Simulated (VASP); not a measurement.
# ZrHg (P4/mmm) in VASP: notebook, part 2 of 2

VASP 6.6.1. Earlier steps stand in the parts before.

### Step 3. Single point, PBEsol

This run uses another cell than the first one, of 20.84 Å³/atom.

Input file INCAR:

```
  PREC = Accurate
  ENCUT = 550
  EDIFF = 1E-6
  ISMEAR = 0
  SIGMA = 0.1
  LREAL = False
  LASPH = True
  NELM = 120
  ALGO = Normal
  ISIF = 2
  LWAVE = False
  LCHARG = False
  GGA = PS
  NBANDS = 23
  GGA_COMPAT = False
```

Input file KPOINTS:

```
regular mesh
0
Gamma
  14 14 10
```

Input file POSCAR:

```
ZrHg
1.0
    3.1249163754      0.0000000000      0.0000000000
    0.0000000000      3.1249163754      0.0000000000
    0.0000000000      0.0000000000      4.2691562285
Zr Hg
1 1
Direct
    0.5000000000      0.5000000000      0.5000000000
    0.0000000000      0.0000000000      0.0000000000
```

Potentials or basis: VASP PAW PBE potentials, release 64 (Zr_sv, Hg_sv_GW).

Started as:

```sh
$ cat potpaw_PBE.64/Zr_sv/POTCAR potpaw_PBE.64/Hg_sv_GW/POTCAR > POTCAR
$ mpirun -np 1 vasp_std > vasp.out
```

OUTCAR:

```text
PREC = Accurate
   ENCUT = 550
   EDIFF = 1E-6
   ISMEAR = 0
   LREAL = False
   LASPH = True
   NELM = 120
   ISIF = 2
   GGA = PS

 ion  position               nearest neighbor table
   1  0.500  0.500  0.500-   2 3.07   2 3.07   2 3.07   2 3.07   2 3.07   2 3.07   2 3.07   2 3.07

   2  0.000  0.000  0.000-   1 3.07   1 3.07   1 3.07   1 3.07   1 3.07   1 3.07   1 3.07   1 3.07

  LATTYP: Found a simple tetragonal cell.
 ALAT       =     3.1249163754
 C/A-ratio  =     1.3661665516

  Lattice vectors:

 A1 = (   3.1249163754,   0.0000000000,   0.0000000000)
 A2 = (   0.0000000000,   3.1249163754,   0.0000000000)
 A3 = (   0.0000000000,   0.0000000000,   4.2691562285)

Analysis of symmetry for initial positions (statically):
=====================================================================
 Subroutine PRICEL returns:
 Original cell was already a primitive cell.

 Routine SETGRP: Setting up the symmetry group for a
 simple tetragonal supercell.

 Subroutine GETGRP returns: Found 16 space group operations
 (whereof 16 operations were pure point group operations)
 out of a pool of 16 trial point group operations.

The static configuration has the point symmetry D_4h.

Analysis of symmetry for dynamics (positions and initial velocities):
=====================================================================
 Subroutine PRICEL returns:
 Original cell was already a primitive cell.

 Routine SETGRP: Setting up the symmetry group for a
 simple tetragonal supercell.

 Subroutine GETGRP returns: Found 16 space group operations
 (whereof 16 operations were pure point group operations)
 out of a pool of 16 trial point group operations.

The dynamic configuration has the point symmetry D_4h.

 Subroutine INISYM returns: Found 16 space group operations
[... 109 lines left out ...]
   NUPDOWN=      -1.0000    fix difference up-down
   EMIN   =  10.00;   EMAX   =-10.00  energy-range for DOS
   EFERMI =   0.00;   METHOD = LEGACY
   ISMEAR =     0;   SIGMA  =   0.10  broadening in eV -4-tet -1-fermi 0-gaus
   EFERMI_NEDOS =   21; number of points for ismear=-14 and -15
   IALGO  =     38    algorithm
   IMIX   =      4    mixing-type and parameters
     AMIX     =   0.40;   BMIX     =  1.00
     AMIX_MAG =   1.60;   BMIX_MAG =  1.00
  volume/ion in A,a.u.               =      20.84       140.66
  Fermi-wavevector in a.u.,A,eV,Ry     =   1.498943  2.832592 30.569992  2.246831
  Thomas-Fermi vector in A             =   2.610637
   LORBIT       =      0    0 simple, 1 ext, 2 COOP (PROOUT), +10 PAW based schemes
   GGA     = PS    functional components
   LHFCALC =     F    Hartree Fock is set to
   AEXX    =    0.0000 exact exchange contribution
   IVDW    =     0    specifies the selected vdW correction
   LEPSILON=     F    determine dielectric tensor
   LRPA    =     F    only Hartree local field effects (RPA)
 non-spin polarized calculation
 Gauss-broadening in eV      SIGMA  =   0.10
  energy-cutoff  :      550.00
  volume of cell :       41.69
 maximum number of plane-waves:      1248
 NGX is ok and might be reduce to    24
   NGX = 11   NGY = 11   NGZ = 17

 number of electron      32.0000001 magnetization

 Free energy of the ion-electron system (eV)
  ---------------------------------------------------
  ext. energy  EPLUGINS =         0.00000000
  ---------------------------------------------------
  free energy    TOTEN  =       -10.27926702 eV

  energy without entropy =      -10.26756133  energy(sigma->0) =      -10.27341418

 E-fermi :   8.8229     XC(G=0): -12.0428

 val. band max:        8.8222317554   @ k =   0.2143   0.0000   0.0000
 cond. band min:       8.8234471294   @ k =   0.5000   0.1429   0.0000
 fundamental gap:      0.0012153740
 Fermi energy:         8.8228572325

 k-point     1 :       0.0000    0.0000    0.0000
  band No.  band energies     occupation
      1    -106.7400      2.00000
      2     -54.9996      2.00000
      3     -54.9796      2.00000
      4     -54.9796      2.00000
      5     -40.0367      2.00000
      6     -18.2223      2.00000
[... 613 lines left out ...]
     22      16.9869      0.00000
     23      18.8382      0.00000

 [... further k-points ...]

------------------------ aborting loop because EDIFF is reached ----------------------------------------

  FORCE on cell =-STRESS in cart. coord.  units (eV):
  Direction    XX          YY          ZZ          XY          YZ          ZX
  --------------------------------------------------------------------------------------
  -------------------------------------------------------------------------------------
  Total       -0.5363153     -0.5363153     -0.5437639      0.0000000      0.0000000      0.0000000
  in kB      -20.6116115    -20.6116115    -20.8978728      0.0000000      0.0000000      0.0000000
  external PRESSURE =     -20.7070319 kB  Pullay stress =       0.0000000 kB

 VOLUME and BASIS-vectors are now :
 -----------------------------------------------------------------------------
  energy-cutoff  :      550.00
  volume of cell :       41.69
      direct lattice vectors                 reciprocal lattice vectors
     3.124916375  0.000000000  0.000000000     0.320008563  0.000000000  0.000000000
     0.000000000  3.124916375  0.000000000     0.000000000  0.320008563  0.000000000
     0.000000000  0.000000000  4.269156228     0.000000000  0.000000000  0.234238324

 POSITION                                       TOTAL-FORCE (eV/Angst)
 -----------------------------------------------------------------------------------
      1.56246      1.56246      2.13458         0.000000      0.000000      0.000000
      0.00000      0.00000      0.00000         0.000000      0.000000      0.000000
 -----------------------------------------------------------------------------------
    total drift:                                0.000000      0.000000      0.000000

  FREE ENERGIE OF THE ION-ELECTRON SYSTEM (eV)
  ---------------------------------------------------
  free  energy   TOTEN  =       -10.2792670236 eV

  energy  without entropy=      -10.2675613332  energy(sigma->0) =      -10.27341418
```

stdout:

```text
POSCAR found type information on POSCAR ZrHg
 POSCAR found :  2 types and       2 ions
 scaLAPACK will be used
 -----------------------------------------------------------------------------
|                                                                             |
|                                                                             |
|     You enforced a specific xc type in the INCAR file but a different       |
|     I HOPE YOU KNOW WHAT YOU ARE DOING!                                     |
|                                                                             |
 -----------------------------------------------------------------------------

 LDA part: xc-table for (Slater+PW92), standard interpolation
 POSCAR, INCAR and KPOINTS ok, starting setup
 FFT: planning ... GRIDC
 FFT: planning ... GRID_SOFT
 FFT: planning ... GRID
 WAVECAR not read
 entering main loop
```

Run time: 56 s. Hardware: 1 thread of Intel Xeon 6975P-C (Granite Rapids), shared host; peak memory 0.38 GiB.

What came out:

```yaml
Free_energy: -10.2793 eV
Pressure: -2.1 GPa
Band_gap_on_the_k_mesh: zero (bands 16 and 17 overlap by 1.40 eV)
```

Levels at points of the mesh, in eV from the Fermi level:
| k point | band 12 | band 13 | band 14 | band 15 | band 16 | band 17 | band 18 | band 19 | band 20 | band 21 |
| --- | --- | --- | --- | --- | --- | --- | --- | --- | --- | --- |
| (0.00, 0.00, 0.00) | -7.05 | -7.05 | -6.60 | -0.86 | -0.66 | 1.32 | 3.34 | 3.34 | 4.40 | 7.93 |
| (0.50, 0.00, 0.00) | -7.13 | -6.88 | -3.69 | -3.61 | -1.51 | -0.62 | 1.78 | 3.12 | 6.20 | 7.07 |
| (0.50, 0.50, 0.00) | -7.49 | -5.99 | -2.85 | 0.57 | 0.57 | 1.59 | 1.59 | 1.93 | 4.38 | 5.91 |
| (0.00, 0.00, 0.50) | -6.95 | -6.59 | -6.33 | -4.49 | -1.19 | 1.07 | 1.99 | 1.99 | 4.30 | 11.67 |
| (0.50, 0.00, 0.50) | -7.00 | -6.99 | -4.19 | -1.37 | -0.51 | -0.09 | 2.50 | 3.01 | 3.41 | 4.99 |
| (0.50, 0.50, 0.50) | -6.79 | -5.99 | -2.75 | -2.08 | -2.08 | 0.06 | 2.69 | 5.92 | 6.79 | 6.79 |

Caveat: the PAW data sets were made with another functional, which shifts forces and pressure a little; spin-orbit coupling is left out, which moves the levels of the heavy elements.
